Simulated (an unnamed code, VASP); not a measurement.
# InAs in two plane-wave programs, part 2 of 2

One calculation is typed for both programs; each brings its own data sets. How far apart do they land? Of the first pair: The structure shown is the end of the unnamed-code relaxation below.

VASP 6.6.1 and the unnamed code.

So far: Set-up; the unnamed code: relaxation, PBEsol; VASP: single point, PBEsol; Comparison; the unnamed code: zone-centre phonons, PBEsol, pair 2.

## 6. VASP: zone-centre phonons, PBEsol, pair 2

Level of this step: PBEsol; plane waves and PAW (As, In_d) (VASP).

The same cell, functional, mesh and smearing now go to VASP, with its own data sets.

INCAR reads:

```
SYSTEM = InAs
PREC = Accurate
ENCUT = 500
EDIFF = 1E-08
NELM = 120
ISMEAR = 1
SIGMA = 0.2
LREAL = .FALSE.
ALGO = Normal
GGA = PS
NBANDS = 15
LORBIT = 11
LWAVE = .FALSE.
LCHARG = .FALSE.
ISIF = 2
IBRION = 8
LASPH = .TRUE.
GGA_COMPAT = .FALSE.
KPAR = 2
```

POSCAR reads:

```
InAs
1.0
    0.0000000000      3.0435397172      3.0435397172
    3.0435397172      0.0000000000      3.0435397172
    3.0435397172      3.0435397172      0.0000000000
As In
1 1
Direct
    0.7500000000      0.7500000000      0.7500000000
    0.0000000000      0.0000000000      0.0000000000
```

KPOINTS reads:

```
Automatic mesh
0
Gamma
12 12 12
0 0 0
```

PAW data sets: As and In_d (PBE family, release 64).

Command:

```
> mpirun -np 2 vasp_std
```

Numbers of over 12 decimals in the logs are rounded to 6 here.

The log of the run:

```text
[banner, memory and clock lines left out]
running    2 mpi-ranks, on    1 nodes
[...]
[... a notice as in an earlier step ...]

 LDA part: xc-table for (Slater+PW92), standard interpolation
 POSCAR, INCAR and KPOINTS ok, starting setup
[...]
entering main loop
       N       E                     dE             d eps       ncg     rms          rms(c)
DAV:   1     0.110791436763E+03    0.11079E+03   -0.80917E+03  2167   0.124E+03
DAV:   2    -0.122979774749E+01   -0.11202E+03   -0.10770E+03  2328   0.298E+02
DAV:   3    -0.858218130516E+01   -0.73524E+01   -0.73118E+01  2783   0.776E+01
DAV:   4    -0.877253265581E+01   -0.19035E+00   -0.19029E+00  2642   0.140E+01
[...]
DAV:  15    -0.849036601843E+01   -0.47415E-07   -0.25861E-09  2074   0.714E-04    0.513E-04
DAV:  16    -0.849036603692E+01   -0.18489E-07   -0.13671E-09  1528   0.326E-04    0.104E-04
DAV:  17    -0.849036603863E+01   -0.17176E-08   -0.88369E-10  1416   0.229E-04
   1 F= -.84903660E+01 E0= -.84905128E+01  d E =0.440204E-03
[...]
RMM:   9    -0.452625908062E-01   -0.65833E-06    0.18951E-08 16239   0.364E-04    0.952E-05
RMM:  10    -0.452626316472E-01   -0.40841E-07    0.80672E-08 17539   0.140E-04    0.572E-05
RMM:  11    -0.452626283796E-01    0.32676E-08   -0.22339E-08 16663   0.526E-05    0.108E-05
 first order change of Fermi-energy   0.30851E-03
 force on displaced ion       1 direction 1 :  -7.241   0.000   0.000
 Linear response progress:
  Degree of freedom:   2/  2
       N       E                     dE             d eps       ncg     rms          rms(c)
RMM:   1    -0.233417710223E+00   -0.23342E+00   -0.97708E-02 11341   0.485E+00
RMM:   2    -0.235923053643E+00   -0.25053E-02   -0.13014E-02 14235   0.103E+00    0.773E-02
RMM:   3    -0.235849726762E+00    0.73327E-04   -0.15683E-03 15435   0.317E-01    0.378E-02
RMM:   4    -0.235636086589E+00    0.21364E-03   -0.15961E-04 15911   0.108E-01    0.209E-02
[...]
RMM:  11    -0.235577346074E+00   -0.66605E-07   -0.44687E-07 17416   0.151E-04    0.199E-05
RMM:  12    -0.235577354282E+00   -0.82086E-08   -0.10344E-07 17988   0.820E-05    0.213E-05
RMM:  13    -0.235577358996E+00   -0.47143E-08   -0.72669E-08 16016   0.527E-05    0.201E-05
 first order change of Fermi-energy  -0.45546E-04
 force on displaced ion       2 direction 1 :  -7.221  -0.000  -0.000
 Linear response finished
```

From OUTCAR (step 6):

```text
  Total        0.0311907      0.0311907      0.0311907      0.0000000      0.0000000     -0.0000000
  in kB        0.8862756      0.8862756      0.8862756      0.0000000      0.0000000     -0.0000000
  external PRESSURE =       0.8862756 kB  Pullay stress =       0.0000000 kB

 POSITION                                       TOTAL-FORCE (eV/Angst)
 -----------------------------------------------------------------------------------
      4.56531      4.56531      4.56531        -0.000000      0.000000     -0.000000
      0.00000      0.00000      0.00000         0.000000     -0.000000      0.000000
 -----------------------------------------------------------------------------------
    total drift:                               -0.000000     -0.000000      0.000000

[... 2 further parts left out ...]
```

## 7. Differences

What differs besides the data sets and the points named for the pairs above, as far as they apply: the data sets hold 28 valence electrons in the unnamed code (on its PAW soft_1 files) and 18 in VASP. Total energies have different zeros and are not compared.

Compared:

```tsv
quantity	unnamed code	VASP	difference
optical mode 1 to 3 (cm⁻¹)	208.0	208.3	-0.15 %
```

Modes are paired by rising frequency, not by their patterns, so a pair may set unlike modes beside each other; they are those without the splitting of longitudinal modes.

## 8. VASP: zone-centre phonons, PBEsol, pair 3

Second derivatives magnify differences that forces hide, and they need a tight electronic threshold. The cell compared in this pair holds 54.24 Å³, against 56.39 Å³ for the pair before.

INCAR is that of step 6.

POSCAR reads:

```
InAs
1.0
    0.0000000000      2.9217981285      3.1767511962
    2.9217981285      0.0000000000      3.1767511962
    2.9217981285      2.9217981285      0.0000000000
As In
1 1
Direct
    0.7500000000      0.7500000000      0.7500000000
    0.0000000000      0.0000000000      0.0000000000
```

KPOINTS is that of step 6.

Command:

```
> mpirun -np 2 vasp_std
```

The log of the run:

```text
[... set-up lines as in an earlier step ...]
 entering main loop
       N       E                     dE             d eps       ncg     rms          rms(c)
DAV:   1     0.112045802213E+03    0.11205E+03   -0.82232E+03  4905   0.128E+03
DAV:   2    -0.116522108844E+01   -0.11321E+03   -0.10897E+03  5261   0.300E+02
DAV:   3    -0.855744846191E+01   -0.73922E+01   -0.73538E+01  6332   0.782E+01
DAV:   4    -0.874310838663E+01   -0.18566E+00   -0.18561E+00  6042   0.138E+01
[...]
DAV:  14    -0.844370208465E+01    0.95006E-07   -0.64642E-08  6110   0.270E-03    0.133E-03
DAV:  15    -0.844370213620E+01   -0.51546E-07   -0.30982E-09  4370   0.745E-04    0.463E-04
DAV:  16    -0.844370214329E+01   -0.70957E-08   -0.11592E-09  3327   0.342E-04
   1 F= -.84437021E+01 E0= -.84437765E+01  d E =0.223086E-03
 Linear response reoptimize wavefunctions to high precision
DAV:   1    -0.844370214709E+01   -0.37996E-08   -0.86301E-10  4524   0.245E-04
DAV:   2    -0.844370214711E+01   -0.12051E-10   -0.11235E-10  2900   0.105E-04
 Linear response DOF=           4
 Linear response progress:
[...]
RMM:  11    -0.235138807769E+00   -0.16482E-07    0.11613E-07 30694   0.146E-04    0.944E-06
RMM:  12    -0.235138848327E+00   -0.40557E-07    0.71123E-08 28558   0.802E-05    0.739E-06
RMM:  13    -0.235138856530E+00   -0.82033E-08    0.30640E-08 31231   0.448E-05    0.291E-06
 first order change of Fermi-energy  -0.26362E-04
 force on displaced ion       2 direction 1 :  -7.756   0.000   0.000
 Linear response progress:
  Degree of freedom:   4/  4
       N       E                     dE             d eps       ncg     rms          rms(c)
RMM:   1    -0.233698451387E+00   -0.23370E+00   -0.95886E-02 11338   0.484E+00
RMM:   2    -0.236080529915E+00   -0.23821E-02   -0.13435E-02 14266   0.104E+00    0.817E-02
RMM:   3    -0.236049185593E+00    0.31344E-04   -0.15166E-03 15427   0.320E-01    0.431E-02
RMM:   4    -0.235870078348E+00    0.17911E-03   -0.14925E-04 15830   0.109E-01    0.215E-02
[...]
RMM:  13    -0.235854045839E+00   -0.59372E-07    0.87651E-08 17271   0.460E-05    0.132E-05
RMM:  14    -0.235854058026E+00   -0.12187E-07    0.41384E-08 16611   0.276E-05    0.964E-06
RMM:  15    -0.235854057002E+00    0.10246E-08    0.28331E-08 14339   0.172E-05    0.110E-05
 first order change of Fermi-energy  -0.17245E-03
 force on displaced ion       2 direction 3 :   0.000   0.000  -8.298
 Linear response finished
```

Parts of OUTCAR (step 8):

```text
  Total        1.1651133      1.1651133      0.0337463      0.0000000      0.0000000      0.0000000
  in kB       34.4163755     34.4163755      0.9968353      0.0000000      0.0000000      0.0000000
  external PRESSURE =      23.2765288 kB  Pullay stress =       0.0000000 kB

 POSITION                                       TOTAL-FORCE (eV/Angst)
 -----------------------------------------------------------------------------------
      4.38270      4.38270      4.76513         0.000000     -0.000000      0.000000
      0.00000      0.00000      0.00000        -0.000000      0.000000      0.000000
 -----------------------------------------------------------------------------------
    total drift:                                0.000003      0.000003      0.000002

[... 2 further parts left out ...]
```

## 9. The unnamed code: zone-centre phonons, PBEsol, pair 3

The same cell, functional, mesh and smearing now go to the unnamed code, which takes its cutoff from its data sets.

The cell is taken from a series of runs on this material, whose earlier steps may have relaxed, scaled, displaced or heated it; both programs get it as it stands.

input.yaml reads:

```yaml
crystal:
  lattice:
    - [0.0, 2.9217981285, 3.1767511962]
    - [2.9217981285, 0.0, 3.1767511962]
    - [2.9217981285, 2.9217981285, 0.0]
  atoms:
    - { symbol: As, position: [0.75, 0.75, 0.75] }
    - { symbol: In, position: [0.0, 0.0, 0.0] }
kpoints:
  mp_grid: { grid: [12, 12, 12] }
hamiltonian:
  xc: pbesol
  pseudopotentials: { kind: paw, paw: { folder: soft_1 }, xc_functional: pbe }
scf:
  occupations: { method: methfessel_paxton, width: 0.2 }
output:
  eigenvalues: true
phonons:
  method: dfpt
```

Command:

```
> dft run input.yaml --threads 4 --pin off --max-ram 10240MiB --backend cpu --events-out ev --progress --plain --runs-dir out
```

The log of the run:

```text
[...]
Crystal: 2 atoms, lattice volume = 54.239 Å³
Basis set: ecut = 420 eV, 1079 PW (Γ), exchange–correlation on 60×60×60 points (8 copies of the dense FFT grid, shifted against one another)
Bands: 18, of which v1, the nominal top of the filled ones, is band 14 counted from 1 (13 counted from 0)
Symmetry: 8 space group operations
k-points: 280 of 1728 (irreducible under 4 space group operations, time reversal used)
[...]
k-point 1: bands = [... 10 lower, -4.1340, 6.4671, 7.5272, 7.8605, 8.6109, 11.5999, 11.7959, 11.9999]
  k-point 2: bands = [... 10 lower, -3.9158, 5.2284, 7.2692, 7.6631, 9.0118, 11.7960, 12.1465, 12.4249]
  k-point 279: bands = [... 10 lower, -2.2895, 1.5204, 5.7269, 5.7269, 9.5121, 10.2854, 16.4534, 17.1165]
[...]
ASR residual: 4.306e-5 → 0.000e0 eV/Å²; symmetrization residual: 1.975e-5 eV/Å²
  ASR residual per site (eV/Å²): 2.79e-5 4.31e-5
  Γ frequencies (cm⁻¹): 0.00 0.00 0.00 215.53 215.53 223.03
[...]
[key lines of the parts left out:]
SCF converged after 9 iterations
Free energy (F): -10338.851281 eV
Fermi energy:    7.978029 eV
```

Wall time 29 s (4 threads of Arm Neoverse V2, shared host); peak memory 1 GiB.

## 10. Comparison

What differs besides the data sets and the points named for the pairs above, as far as they apply: the data sets hold 28 valence electrons in the unnamed code (on its PAW soft_1 files) and 18 in VASP. Total energies have different zeros and are not compared.

Both answers:

```tsv
quantity	unnamed code	VASP	difference
optical mode 1 to 2 (cm⁻¹)	215.5	215.9	-0.15 %
optical mode 3 (cm⁻¹)	223.0	223.3	-0.14 %
```

Modes are paired by rising frequency, not by their patterns, so a pair may set unlike modes beside each other; they are those without the splitting of longitudinal modes.

## 11. What came out

| Property | Result |
| --- | --- |
| difference in pressure (single point, PBEsol) | -0.051 GPa |
| r.m.s. difference of the optical zone-centre modes, each program's sorted by frequency (zone-centre phonons, PBEsol, pair 2) | 0.32 cm⁻¹ |
| r.m.s. difference of the optical zone-centre modes, each program's sorted by frequency (zone-centre phonons, PBEsol, pair 3) | 0.32 cm⁻¹ |

In words: The difference in pressure is -0.051 GPa (single point, PBEsol), within the 1 GPa picked in this series as the mark of a large difference. The data sets hold unlike numbers of valence electrons (28 in the unnamed code and 18 in VASP), so part of the differences may come from the potentials. 1 further pair of this series is not shown here. How closely two codes agree says nothing of how well the functional describes the real material.

[Lines on the potential files, build, host, timing and source positions are cut from VASP's logs without a mark.]

[Logs are printed without paths, hosts, clocks, repeated set-up lines and the standing remarks that a program may print on its own settings, such as how far it seeks lower states.]

[Hosts, paths, dates, database ids (printed as entryN), source tags and the programs' standing remarks are cut or masked in the printed files.]

[VASP runs that did not converge can be left out without a line of their own.]
